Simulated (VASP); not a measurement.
# ScZn (P4/mmm) in VASP: single point with PBEsol

Aim: the single point of ScZn with PBEsol.

Program: VASP 6.6.1. These are calculated values, not measurements. Logs are shortened: lines on timing, memory, paths and dates and some standing lists are left out, and cuts for length are marked.

## Step 1: The cell of the first run

It takes space group P4/mmm (No. 123, tetragonal). Conventional cell: a = 3.350 Å, b = 3.350 Å, c = 3.417 Å, α = 90.00°, β = 90.00°, γ = 90.00°. Sc (site symmetry 4/mmm) has 8 Zn at 2.92 Å and 6 Sc at 3.35 to 3.42 Å within 3.8 Å. Zn (site symmetry 4/mmm) has 8 Sc at 2.92 Å and 6 Zn at 3.35 to 3.42 Å within 3.8 Å.

## Step 2: Single point, PBEsol (zz strain of +2 %)

INCAR

```
ALGO = Normal
EDIFF = 1E-7
ENCUT = 520
GGA = PS
ISIF = 2
ISMEAR = -1
LASPH = T
LCHARG = F
LREAL = F
LWAVE = F
NBANDS = 18
NELM = 60
PREC = Accurate
SIGMA = 0.03
```

KPOINTS

```
k-points
0
Gamma
  10 10 10
```

POSCAR

```
ScZn
1.0
    3.3500000000      0.0000000000      0.0000000000
    0.0000000000      3.3500000000      0.0000000000
    0.0000000000      0.0000000000      3.4170000000
Sc Zn
1 1
Direct
    0.0000000000      0.0000000000      0.0000000000
    0.5000000000      0.5000000000      0.5000000000
```

Potentials or basis: VASP PAW PBE potentials, release 64 (Sc_sv, Zn).

Started as:

```sh
cat potpaw_PBE.64/Sc_sv/POTCAR potpaw_PBE.64/Zn/POTCAR > POTCAR
mpirun -np 1 vasp_std > vasp.out
```

OUTCAR:

```text
EDIFF = 1E-7
   ENCUT = 520
   GGA = PS
   ISIF = 2
   ISMEAR = -1
   LASPH = T
   LREAL = F
   NELM = 60
   PREC = Accurate

 ion  position               nearest neighbor table
   1  0.000  0.000  0.000-   2 2.92   2 2.92   2 2.92   2 2.92   2 2.92   2 2.92   2 2.92   2 2.92

   2  0.500  0.500  0.500-   1 2.92   1 2.92   1 2.92   1 2.92   1 2.92   1 2.92   1 2.92   1 2.92

  LATTYP: Found a simple tetragonal cell.
 ALAT       =     3.3500000000
 C/A-ratio  =     1.0200000000

  Lattice vectors:

 A1 = (   3.3500000000,   0.0000000000,   0.0000000000)
 A2 = (   0.0000000000,   3.3500000000,   0.0000000000)
 A3 = (   0.0000000000,   0.0000000000,   3.4170000000)

Analysis of symmetry for initial positions (statically):
=====================================================================
 Subroutine PRICEL returns:
 Original cell was already a primitive cell.

 Routine SETGRP: Setting up the symmetry group for a
 simple tetragonal supercell.

 Subroutine GETGRP returns: Found 16 space group operations
 (whereof 16 operations were pure point group operations)
 out of a pool of 16 trial point group operations.

The static configuration has the point symmetry D_4h.

Analysis of symmetry for dynamics (positions and initial velocities):
=====================================================================
 Subroutine PRICEL returns:
 Original cell was already a primitive cell.

 Routine SETGRP: Setting up the symmetry group for a
 simple tetragonal supercell.

 Subroutine GETGRP returns: Found 16 space group operations
 (whereof 16 operations were pure point group operations)
 out of a pool of 16 trial point group operations.

The dynamic configuration has the point symmetry D_4h.

 Subroutine INISYM returns: Found 16 space group operations
 (whereof 16 operations are pure point group operations),
 and found     1 'primitive' translations

----------------------------------------------------------------------------------------

                                     Primitive cell

  volume of cell :      38.3473

  direct lattice vectors                    reciprocal lattice vectors
     3.350000000  0.000000000  0.000000000     0.298507463  0.000000000  0.000000000
     0.000000000  3.350000000  0.000000000     0.000000000  0.298507463  0.000000000
     0.000000000  0.000000000  3.417000000     0.000000000  0.000000000  0.292654375

  length of vectors
     3.350000000  3.350000000  3.417000000     0.298507463  0.298507463  0.292654375

  position of ions in fractional coordinates (direct lattice)
     0.000000000  0.000000000  0.000000000
     0.500000000  0.500000000  0.500000000

  ion indices of the primitive-cell ions
   primitive index   ion index
                 1           1
                 2           2

----------------------------------------------------------------------------------------

 KPOINTS: k-points

Automatic generation of k-mesh.
 Grid dimensions read from file:
 generate k-points for:   10   10   10

 Generating k-lattice:

  Cartesian coordinates                     Fractional coordinates (reciprocal lattice)
     0.029850746  0.000000000  0.000000000     0.100000000  0.000000000  0.000000000
     0.000000000  0.029850746  0.000000000     0.000000000  0.100000000  0.000000000
     0.000000000  0.000000000  0.029265438     0.000000000  0.000000000  0.100000000

  Length of vectors
     0.029850746  0.029850746  0.029265438

  Shift w.r.t. Gamma in fractional coordinates (k-lattice)
     0.000000000  0.000000000  0.000000000

 Subroutine IBZKPT returns following result:
 ===========================================

 Found    126 irreducible k-points:

 Following reciprocal coordinates:
            Coordinates               Weight
  0.000000  0.000000  0.000000      1.000000
  0.100000  0.000000  0.000000      4.000000
  0.200000  0.000000  0.000000      4.000000
  0.300000  0.000000  0.000000      4.000000
  0.400000  0.000000  0.000000      4.000000
  0.500000  0.000000  0.000000      2.000000
[... 16 lines left out ...]
  0.100000  0.000000  0.100000      8.000000
  0.200000  0.000000  0.100000      8.000000
 [... further k-points ...]
   k-points           NKPTS =    126   k-points in BZ     NKDIM =    126   number of bands    NBANDS=     18
   number of dos      NEDOS =    301   number of ions     NIONS =      2
   total plane-waves  NPLWV =  21952
   dimension x,y,z NGX =    28 NGY =   28 NGZ =   28
   dimension x,y,z NGXF=    56 NGYF=   56 NGZF=   56
   ions per type =               1   1
   NGX,Y,Z   is equivalent  to a cutoff of  13.90, 13.90, 13.62 a.u.
   NGXF,Y,Z  is equivalent  to a cutoff of  27.79, 27.79, 27.25 a.u.
 SYSTEM =  unknown system
   PREC   = accura    normal or accurate (medium, high low for compatibility)
   ISTART =      0    job   : 0-new  1-cont  2-samecut
   ICHARG =      2    charge: 1-file 2-atom 10-const
   ISPIN  =      1    spin polarized calculation?
   LNONCOLLINEAR =      F non collinear calculations
   LSORBIT =      F    spin-orbit coupling
   LASPH  =      T    aspherical Exc in radial PAW
   ENCUT  =  520.0 eV  38.22 Ry    6.18 a.u.   6.23  6.23  6.35*2*pi/ulx,y,z
   NELM   =     60;   NELMIN=  2; NELMDL= -5     # of ELM steps
   EDIFF  = 0.1E-06   stopping-criterion for ELM
   LREAL  =      F    real-space projection
   EDIFFG = 0.1E-05   stopping-criterion for IOM
   NSW    =      0    number of steps for IOM
   IBRION =     -1    ionic relax: 0-MD 1-quasi-New 2-CG
   NFREE  =      0    steps in history (QN), initial steepest desc. (CG)
   ISIF   =      2    stress and relaxation
   ISYM   =      2    0-nonsym 1-usesym 2-fastsym
   POTIM  = 0.5000    time-step for ionic-motion
   TEBEG  =    0.0;   TEEND  =   0.0 temperature during run
   PSTRESS=    0.0 pullay stress
   NELECT =      23.0000    total number of electrons
   NUPDOWN=      -1.0000    fix difference up-down
   EMIN   =  10.00;   EMAX   =-10.00  energy-range for DOS
   EFERMI =   0.00;   METHOD = LEGACY
   ISMEAR =    -1;   SIGMA  =   0.03  broadening in eV -4-tet -1-fermi 0-gaus
   EFERMI_NEDOS =   21; number of points for ismear=-14 and -15
   IALGO  =     38    algorithm
   IMIX   =      4    mixing-type and parameters
     AMIX     =   0.40;   BMIX     =  1.00
     AMIX_MAG =   1.60;   BMIX_MAG =  1.00
  volume/ion in A,a.u.               =      19.17       129.39
  Fermi-wavevector in a.u.,A,eV,Ry     =   1.380615  2.608984 25.934034  1.906098
  Thomas-Fermi vector in A             =   2.505476
   LORBIT       =      0    0 simple, 1 ext, 2 COOP (PROOUT), +10 PAW based schemes
   GGA     = PS    functional components
   LHFCALC =     F    Hartree Fock is set to
   AEXX    =    0.0000 exact exchange contribution
   IVDW    =     0    specifies the selected vdW correction
   LEPSILON=     F    determine dielectric tensor
   LRPA    =     F    only Hartree local field effects (RPA)
 non-spin polarized calculation
  energy-cutoff  :      520.00
  volume of cell :       38.35
 maximum number of plane-waves:      1064
 NGX is ok and might be reduce to    28
   NGX = 13   NGY = 13   NGZ = 13

 number of electron      22.9999996 magnetization

 Free energy of the ion-electron system (eV)
  ---------------------------------------------------
  ext. energy  EPLUGINS =         0.00000000
  ---------------------------------------------------
  free energy    TOTEN  =        -8.92855956 eV

  energy without entropy =       -8.92222967  energy(sigma->0) =       -8.92539462

 E-fermi :   3.4131     XC(G=0): -10.8383

 val. band max:        3.4083884727   @ k =   0.0000   0.0000   0.1000
 cond. band min:       3.4154117313   @ k =   0.2000   0.2000   0.2000
 fundamental gap:      0.0070232586
 Fermi energy:         3.4131287774

 k-point     1 :       0.0000    0.0000    0.0000
  band No.  band energies     occupation
      1     -46.1226      2.00000
      2     -24.7668      2.00000
      3     -24.7541      2.00000
      4     -24.7541      2.00000
      5      -4.1298      2.00000
      6      -3.6854      2.00000
[... 10 lines left out ...]
     17       8.8797      0.00000
     18       8.8797      0.00000

 k-point     2 :       0.1000    0.0000    0.0000
  band No.  band energies     occupation
      1     -46.1211      2.00000
      2     -24.7713      2.00000
      3     -24.7653      2.00000
      4     -24.7527      2.00000
      5      -3.9827      2.00000
      6      -3.6747      2.00000
[... 10 lines left out ...]
     17       8.8317      0.00000
     18       9.2781      0.00000

 k-point     3 :       0.2000    0.0000    0.0000
  band No.  band energies     occupation
      1     -46.1173      2.00000
      2     -24.8161      2.00000
      3     -24.7614      2.00000
      4     -24.7489      2.00000
      5      -3.6759      2.00000
      6      -3.6518      2.00000
[... 10 lines left out ...]
     17       9.8004      0.00000
     18      10.1992      0.00000

 k-point     4 :       0.3000    0.0000    0.0000
  band No.  band energies     occupation
      1     -46.1126      2.00000
      2     -24.8710      2.00000
      3     -24.7567      2.00000
      4     -24.7443      2.00000
      5      -3.6279      2.00000
      6      -3.5861      2.00000
[... 375 lines left out ...]
      4     -24.7530      2.00000
      5      -3.9900      2.00000
      6      -3.6780      2.00000
[... 10 lines left out ...]
     17       9.2660      0.00000
     18       9.2660      0.00000

 k-point    23 :       0.1000    0.0000    0.1000
  band No.  band energies     occupation
      1     -46.1200      2.00000
      2     -24.7797      2.00000
      3     -24.7700      2.00000
      4     -24.7515      2.00000
      5      -3.8497      2.00000
      6      -3.6590      2.00000
[... 10 lines left out ...]
     17       8.5693      0.00000
     18       9.6088      0.00000

 k-point    24 :       0.2000    0.0000    0.1000
  band No.  band energies     occupation
      1     -46.1162      2.00000
      2     -24.8147      2.00000
      3     -24.7754      2.00000
      4     -24.7478      2.00000
      5      -3.6562      2.00000
      6      -3.6137      2.00000
[... 10 lines left out ...]
     17       9.0841      0.00000
     18      10.4425      0.00000

 [... further k-points ...]
[... 5 lines left out ...]
  --------------------------------------------------------------------------------------
  -------------------------------------------------------------------------------------
  Total       -0.9776155     -0.9776155     -1.2301569      0.0000000     -0.0000000      0.0000000
  in kB      -40.8454854    -40.8454854    -51.3968496      0.0000000     -0.0000000      0.0000000
  external PRESSURE =     -44.3626068 kB  Pullay stress =       0.0000000 kB

 VOLUME and BASIS-vectors are now :
 -----------------------------------------------------------------------------
  energy-cutoff  :      520.00
  volume of cell :       38.35
      direct lattice vectors                 reciprocal lattice vectors
     3.350000000  0.000000000  0.000000000     0.298507463  0.000000000  0.000000000
     0.000000000  3.350000000  0.000000000     0.000000000  0.298507463  0.000000000
     0.000000000  0.000000000  3.417000000     0.000000000  0.000000000  0.292654375

 POSITION                                       TOTAL-FORCE (eV/Angst)
 -----------------------------------------------------------------------------------
      0.00000      0.00000      0.00000         0.000000      0.000000      0.000000
      1.67500      1.67500      1.70850         0.000000      0.000000      0.000000
 -----------------------------------------------------------------------------------
    total drift:                                0.000000      0.000000      0.000000

  FREE ENERGIE OF THE ION-ELECTRON SYSTEM (eV)
  ---------------------------------------------------
  free  energy   TOTEN  =        -8.9285595617 eV

  energy  without entropy=       -8.9222296721  energy(sigma->0) =       -8.92539462
```

Wall time 1.7 min (1 thread of Intel Xeon 8259CL, shared host); peak memory 0.23 GiB.

Results:

* Free energy: -8.9286 eV
* Pressure: -4.4 GPa
* Band gap on the k mesh: zero (an odd number of electrons rules out a gap without spin polarisation)

Stress tensor (GPa, compression positive):
```
-4.08  0.00  0.00
 0.00 -4.08  0.00
 0.00  0.00 -5.14
```

Caveat: the cell differs from its parent crystal (zz strain of +2 %); the cell stands under tension; the PAW data sets were made with another functional, which shifts forces and pressure a little.
